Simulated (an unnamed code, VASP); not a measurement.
**ZnSe (Stilleite) in two plane-wave programs**

Wanted: the spread between two codes on one cell, functional and k mesh. The cell is taken from a series of runs on this material, whose earlier steps may have relaxed, scaled, displaced or heated it; both programs get it as it stands.

Program: the unnamed code. Level of theory: plane waves, with VASP 6.6.1 beside it; PBE. Results are calculated unless marked as measured.

## Step 1: Starting point

Symmetry: Imm2, No. 44, orthorhombic system. The conventional cell has a = 3.973 Å, b = 4.054 Å, c = 5.797 Å, α = 90.00°, β = 90.00°, γ = 90.00°. Zn has 4 Se at 2.47 to 2.48 Å nearest. Nearest to Se lie 4 Zn at 2.47 to 2.48 Å. Farther neighbours and most contacts between anions are not listed.

## Step 2: VASP: zone-centre phonons, PBE

Second derivatives magnify differences that forces hide, and they need a tight electronic threshold.

Lines of VASP's logs that name or quote its potential files are left out.

Input file INCAR:

```
SYSTEM = ZnSe
PREC = Accurate
ENCUT = 500
EDIFF = 1E-08
NELM = 120
ISMEAR = 0
SIGMA = 0.01
LREAL = .FALSE.
ALGO = Normal
GGA = PE
NBANDS = 15
LORBIT = 11
LWAVE = .FALSE.
LCHARG = .FALSE.
ISIF = 2
IBRION = 8
LASPH = .TRUE.
GGA_COMPAT = .FALSE.
EFERMI = MIDGAP
KPAR = 2
```

Input file POSCAR:

```
ZnSe
1.0
   -0.0287048499      2.8376930537      2.8987457805
    2.8376930537     -0.0287048499      2.8987457805
    2.8089882038      2.8089882038      0.0000000000
Zn Se
1 1
Direct
    0.0016555926      0.0016555926      0.9983444074
    0.7483444074      0.7483444074      0.7516555926
```

Input file KPOINTS:

```
Automatic mesh
0
Gamma
12 12 12
0 0 0
```

The projector-augmented-wave data sets are Zn and Se (PBE family, release 64).

Launch:

```console
$ mpirun -np 2 vasp_std
```

Numbers of over 12 decimals in the logs are rounded to 6 here.

What it wrote:

```text
[banner, memory and clock lines left out]
running    2 mpi-ranks, on    1 nodes
 distrk:  each k-point on    1 cores,    2 groups
 distr:  one band on    1 cores,    1 groups

 POSCAR found type information on POSCAR ZnSe
 POSCAR found :  2 types and       2 ions
 LDA part: xc-table for (Slater+PW92), standard interpolation
 POSCAR, INCAR and KPOINTS ok, starting setup
 FFT: planning ... GRIDC
 FFT: planning ... GRID_SOFT
 FFT: planning ... GRID
 WAVECAR not read
 entering main loop
       N       E                     dE             d eps       ncg     rms          rms(c)
DAV:   1     0.852824608336E+02    0.85282E+02   -0.86590E+03  8408   0.133E+03
DAV:   2    -0.889400422207E+00   -0.86172E+02   -0.81295E+02  9303   0.252E+02
DAV:   3    -0.627283319222E+01   -0.53834E+01   -0.53610E+01 10311   0.627E+01
DAV:   4    -0.631748047123E+01   -0.44647E-01   -0.44641E-01  9961   0.614E+00
DAV:   5    -0.631770050061E+01   -0.22003E-03   -0.22003E-03 10899   0.395E-01    0.454E+00
DAV:   6    -0.604589918203E+01    0.27180E+00   -0.57040E-01 12544   0.249E+01    0.348E+00
DAV:   7    -0.602776186155E+01    0.18137E-01   -0.15928E-01  9499   0.369E+00    0.148E+00
DAV:   8    -0.602765547157E+01    0.10639E-03   -0.44626E-03 10725   0.644E-01    0.441E-01
DAV:   9    -0.602791758530E+01   -0.26211E-03   -0.10881E-03  9870   0.257E-01    0.683E-02
DAV:  10    -0.602801617897E+01   -0.98594E-04   -0.15202E-04 10494   0.971E-02    0.182E-02
DAV:  11    -0.602802087039E+01   -0.46914E-05   -0.29265E-05  9541   0.401E-02    0.527E-03
DAV:  12    -0.602802206454E+01   -0.11942E-05   -0.31571E-06 10822   0.110E-02    0.341E-03
DAV:  13    -0.602802213166E+01   -0.67123E-07   -0.56767E-07  9695   0.615E-03    0.709E-04
DAV:  14    -0.602802217641E+01   -0.44746E-07   -0.54249E-08 10822   0.314E-03    0.528E-04
DAV:  15    -0.602802217366E+01    0.27471E-08   -0.80234E-09  7616   0.169E-03
   1 F= -.60280222E+01 E0= -.60280222E+01  d E =0.000000E+00
 Linear response reoptimize wavefunctions to high precision
DAV:   1    -0.602802218175E+01   -0.80818E-08   -0.81174E-10  7749   0.357E-04
DAV:   2    -0.602802218177E+01   -0.25921E-10   -0.13824E-10  5096   0.115E-04
 Linear response DOF=           4
 Linear response progress:
  Degree of freedom:   1/  4
       N       E                     dE             d eps       ncg     rms          rms(c)
RMM:   1    -0.211646416233E+00   -0.21165E+00   -0.16100E-02 36452   0.195E+00
RMM:   2    -0.210154118028E+00    0.14923E-02   -0.21801E-03 41445   0.339E-01    0.798E-02
RMM:   3    -0.209845920904E+00    0.30820E-03   -0.29690E-05 47066   0.429E-02    0.485E-02
RMM:   4    -0.209420767509E+00    0.42515E-03   -0.19797E-05 48017   0.311E-02    0.260E-03
RMM:   5    -0.209429988221E+00   -0.92207E-05   -0.56310E-07 50571   0.463E-03    0.759E-04
RMM:   6    -0.209425296407E+00    0.46918E-05   -0.80433E-08 50916   0.142E-03    0.428E-04
RMM:   7    -0.209424523015E+00    0.77339E-06   -0.17593E-08 48558   0.663E-04    0.431E-05
RMM:   8    -0.209424532222E+00   -0.92066E-08   -0.11351E-09 52224   0.112E-04    0.249E-05
 first order change of Fermi-energy  -0.27495E-04
 force on displaced ion       1 direction 1 :  -5.250  -0.072  -0.000
 Linear response progress:
  Degree of freedom:   2/  4
       N       E                     dE             d eps       ncg     rms          rms(c)
RMM:   1    -0.211719905204E+00   -0.21172E+00   -0.16280E-02 11776   0.194E+00
RMM:   2    -0.210262426373E+00    0.14575E-02   -0.22101E-03 13354   0.336E-01    0.812E-02
RMM:   3    -0.209955729861E+00    0.30670E-03   -0.29108E-05 15083   0.429E-02    0.493E-02
RMM:   4    -0.209534951003E+00    0.42078E-03   -0.19144E-05 15365   0.306E-02    0.255E-03
RMM:   5    -0.209543118512E+00   -0.81675E-05   -0.46105E-07 16068   0.433E-03    0.908E-04
RMM:   6    -0.209540532373E+00    0.25861E-05   -0.93742E-08 16088   0.170E-03    0.392E-04
RMM:   7    -0.209539108803E+00    0.14236E-05   -0.18968E-08 15646   0.587E-04    0.866E-05
RMM:   8    -0.209539273411E+00   -0.16461E-06   -0.35060E-09 16509   0.160E-04    0.251E-05
RMM:   9    -0.209539380653E+00   -0.10724E-06   -0.60709E-10 16069   0.653E-05    0.527E-06
RMM:  10    -0.209539377731E+00    0.29214E-08   -0.71039E-11 15754   0.133E-05    0.365E-06
 first order change of Fermi-energy   0.46833E+00
 force on displaced ion       1 direction 3 :  -0.000  -0.000  -5.291
 Linear response progress:
  Degree of freedom:   3/  4
       N       E                     dE             d eps       ncg     rms          rms(c)
RMM:   1    -0.824787288772E-01   -0.82479E-01    0.10547E-01 63391   0.166E+00
RMM:   2    -0.819706527852E-01    0.50808E-03   -0.29530E-03 40649   0.457E-01    0.110E-01
RMM:   3    -0.822072011568E-01   -0.23655E-03   -0.13696E-04 45777   0.908E-02    0.613E-02
RMM:   4    -0.826275116704E-01   -0.42031E-03   -0.39665E-05 46064   0.446E-02    0.758E-03
RMM:   5    -0.826488111591E-01   -0.21299E-04   -0.13978E-06 46497   0.823E-03    0.418E-03
RMM:   6    -0.826396399277E-01    0.91712E-05   -0.12774E-07 46048   0.236E-03    0.140E-03
RMM:   7    -0.826381785285E-01    0.14614E-05   -0.73528E-08 45384   0.954E-04    0.206E-04
RMM:   8    -0.826403436479E-01   -0.21651E-05   -0.15652E-08 46725   0.231E-04    0.539E-05
RMM:   9    -0.826402315029E-01    0.11215E-06   -0.13253E-08 45194   0.126E-04    0.839E-06
RMM:  10    -0.826401845385E-01    0.46964E-07   -0.10787E-08 47312   0.196E-05    0.625E-06
RMM:  11    -0.826402080781E-01   -0.23540E-07   -0.10389E-08 43759   0.113E-05    0.197E-06
RMM:  12    -0.826402140180E-01   -0.59399E-08   -0.98181E-09 32956   0.379E-06    0.225E-07
 first order change of Fermi-energy   0.13815E-03
 force on displaced ion       2 direction 1 :  -5.196  -0.098  -0.001
 Linear response progress:
  Degree of freedom:   4/  4
       N       E                     dE             d eps       ncg     rms          rms(c)
RMM:   1    -0.825138163995E-01   -0.82514E-01    0.10834E-01 20056   0.167E+00
RMM:   2    -0.820910993073E-01    0.42272E-03   -0.29274E-03 13274   0.450E-01    0.112E-01
RMM:   3    -0.823389395308E-01   -0.24784E-03   -0.13334E-04 14704   0.899E-02    0.623E-02
RMM:   4    -0.827704849144E-01   -0.43155E-03   -0.44125E-05 14826   0.459E-02    0.779E-03
RMM:   5    -0.827894743964E-01   -0.18989E-04   -0.17776E-06 14790   0.887E-03    0.424E-03
RMM:   6    -0.827804543204E-01    0.90201E-05   -0.17391E-07 14719   0.245E-03    0.165E-03
RMM:   7    -0.827787146307E-01    0.17397E-05   -0.62061E-08 14444   0.107E-03    0.214E-04
RMM:   8    -0.827809407779E-01   -0.22261E-05   -0.85641E-09 15068   0.257E-04    0.562E-05
RMM:   9    -0.827809952462E-01   -0.54468E-07   -0.39300E-09 14351   0.130E-04    0.140E-05
RMM:  10    -0.827808441856E-01    0.15106E-06   -0.22271E-10 15489   0.264E-05    0.791E-06
RMM:  11    -0.827808785861E-01   -0.34400E-07   -0.75427E-10 13773   0.116E-05    0.283E-06
RMM:  12    -0.827808891982E-01   -0.10612E-07   -0.52475E-10 13283   0.555E-06    0.668E-07
RMM:  13    -0.827808897603E-01   -0.56208E-09   -0.36265E-10  8875   0.295E-06    0.177E-07
 first order change of Fermi-energy  -0.46773E+00
 force on displaced ion       2 direction 3 :   0.000   0.000  -5.269
 Linear response finished
```

From OUTCAR (step 2):

```text
ion  position               nearest neighbor table
   1  0.002  0.002  0.998-   2 2.47   2 2.47   2 2.48   2 2.48
   2  0.748  0.748  0.752-   1 2.47   1 2.47   1 2.48   1 2.48

  LATTYP: Found a body centered orthorhombic cell.
 ALAT       =     3.9725092144
 B/A-ratio  =     1.0204378572
 C/A-ratio  =     1.4594029235

 Subroutine GETGRP returns: Found  4 space group operations
 (whereof  4 operations were pure point group operations)

The static configuration has the point symmetry C_2v.

 Found    280 irreducible k-points:

   k-points           NKPTS =    280   k-points in BZ     NKDIM =    280   number of bands    NBANDS=     15

   dimension x,y,z NGX =    30 NGY =   30 NGZ =   30
   dimension x,y,z NGXF=    60 NGYF=   60 NGZF=   60

   ENCUT  =  500.0 eV  36.75 Ry    6.06 a.u.   7.40  7.40  7.24*2*pi/ulx,y,z

   NELECT =      18.0000    total number of electrons

 k-points in reciprocal lattice and weights: Automatic mesh
   0.00000000  0.00000000  0.00000000       0.001
   0.08333333  0.00000000  0.00000000       0.002
   0.16666667  0.00000000  0.00000000       0.002
   0.25000000 -0.00000000  0.00000000       0.002
   0.33333333 -0.00000000  0.00000000       0.002
   0.41666667 -0.00000000  0.00000000       0.002
   0.50000000 -0.00000000  0.00000000       0.001
   0.08333333  0.08333333  0.00000000       0.001
   0.16666667  0.08333333  0.00000000       0.002
[...]
0.25000000  0.25000000  0.50000000       0.001
  -0.25000000  0.25000000  0.50000000       0.001

 average (electrostatic) potential at core
       1 -37.2499       2 -56.1333

  Total        0.2850778      0.2850778      0.0620403      0.2254723      0.0000000      0.0000000
  in kB        9.7846979      9.7846979      2.1294020      7.7388654      0.0000000      0.0000000
  external PRESSURE =       7.2329326 kB  Pullay stress =       0.0000000 kB

  energy-cutoff  :      500.00
  volume of cell :       46.68
      direct lattice vectors                 reciprocal lattice vectors
    -0.028704850  2.837693054  2.898745781    -0.174434959  0.174434959  0.172488393
     2.837693054 -0.028704850  2.898745781     0.174434959 -0.174434959  0.172488393
     2.808988204  2.808988204  0.000000000     0.178000036  0.178000036 -0.172488393

 POSITION                                       TOTAL-FORCE (eV/Angst)
 -----------------------------------------------------------------------------------
      2.80899      2.80899      0.00960        -0.000000     -0.000000      0.000899
      4.21348      4.21348      4.33852         0.000000      0.000000     -0.000899
 -----------------------------------------------------------------------------------
    total drift:                                0.000001      0.000001     -0.000426

 Eigenvectors and eigenvalues of the dynamical matrix
 ----------------------------------------------------

   1 f  =    6.023050 THz    37.843939 2PiTHz  200.907323 cm-1    24.909322 meV
             X         Y         Z           dx          dy          dz
      2.808988  2.808988  0.009598     0.523589    0.523589    0.000000
      4.213482  4.213482  4.338520    -0.475242   -0.475242   -0.000000

   2 f  =    6.007015 THz    37.743188 2PiTHz  200.372452 cm-1    24.843007 meV
             X         Y         Z           dx          dy          dz
      2.808988  2.808988  0.009598    -0.000000   -0.000000    0.740271
      4.213482  4.213482  4.338520     0.000000    0.000000   -0.672308

   3 f  =    5.927491 THz    37.243522 2PiTHz  197.719806 cm-1    24.514121 meV
             X         Y         Z           dx          dy          dz
      2.808988  2.808988  0.009598     0.524808   -0.524808   -0.000000
      4.213482  4.213482  4.338520    -0.473895    0.473895    0.000000

   4 f/i=    0.006021 THz     0.037830 2PiTHz    0.200831 cm-1     0.024900 meV
             X         Y         Z           dx          dy          dz
      2.808988  2.808988  0.009598     0.000000    0.000000    0.672308
      4.213482  4.213482  4.338520     0.000000    0.000000    0.740271

   5 f/i=    0.007784 THz     0.048907 2PiTHz    0.259639 cm-1     0.032191 meV
             X         Y         Z           dx          dy          dz
      2.808988  2.808988  0.009598    -0.475242   -0.475242    0.000000
      4.213482  4.213482  4.338520    -0.523589   -0.523589    0.000000

   6 f/i=    0.022890 THz     0.143821 2PiTHz    0.763525 cm-1     0.094665 meV
             X         Y         Z           dx          dy          dz
      2.808988  2.808988  0.009598    -0.473895    0.473895   -0.000000
      4.213482  4.213482  4.338520    -0.524808    0.524808   -0.000000

 ELASTIC MODULI CONTR FROM IONIC RELAXATION (kBar)
 Direction    XX          YY          ZZ          XY          YZ          ZX
 --------------------------------------------------------------------------------
 XX          -0.7033     -0.7033     -0.8314    -10.4757      0.0000      0.0000
 YY          -0.7033     -0.7033     -0.8314    -10.4757      0.0000      0.0000
 ZZ          -0.8314     -0.8314     -0.9829    -12.3840      0.0000      0.0000
 XY         -10.4757    -10.4757    -12.3840   -156.0357      0.0000      0.0000
 YZ           0.0000      0.0000      0.0000      0.0000   -150.5807    -15.2305
 ZX           0.0000      0.0000      0.0000      0.0000    -15.2305   -145.9371
 --------------------------------------------------------------------------------
```

(Part 1 of 2 ends here.)

[Lines on the potential files, build, host, timing and source positions are cut from VASP's logs without a mark.]

[Logs are printed without paths, hosts, clocks, repeated set-up lines and the standing remarks that a program may print on its own settings, such as how far it seeks lower states.]

[Hosts, paths, dates, database ids (printed as entryN), source tags and the programs' standing remarks are cut or masked in the printed files.]

[VASP runs that did not converge can be left out without a line of their own.]
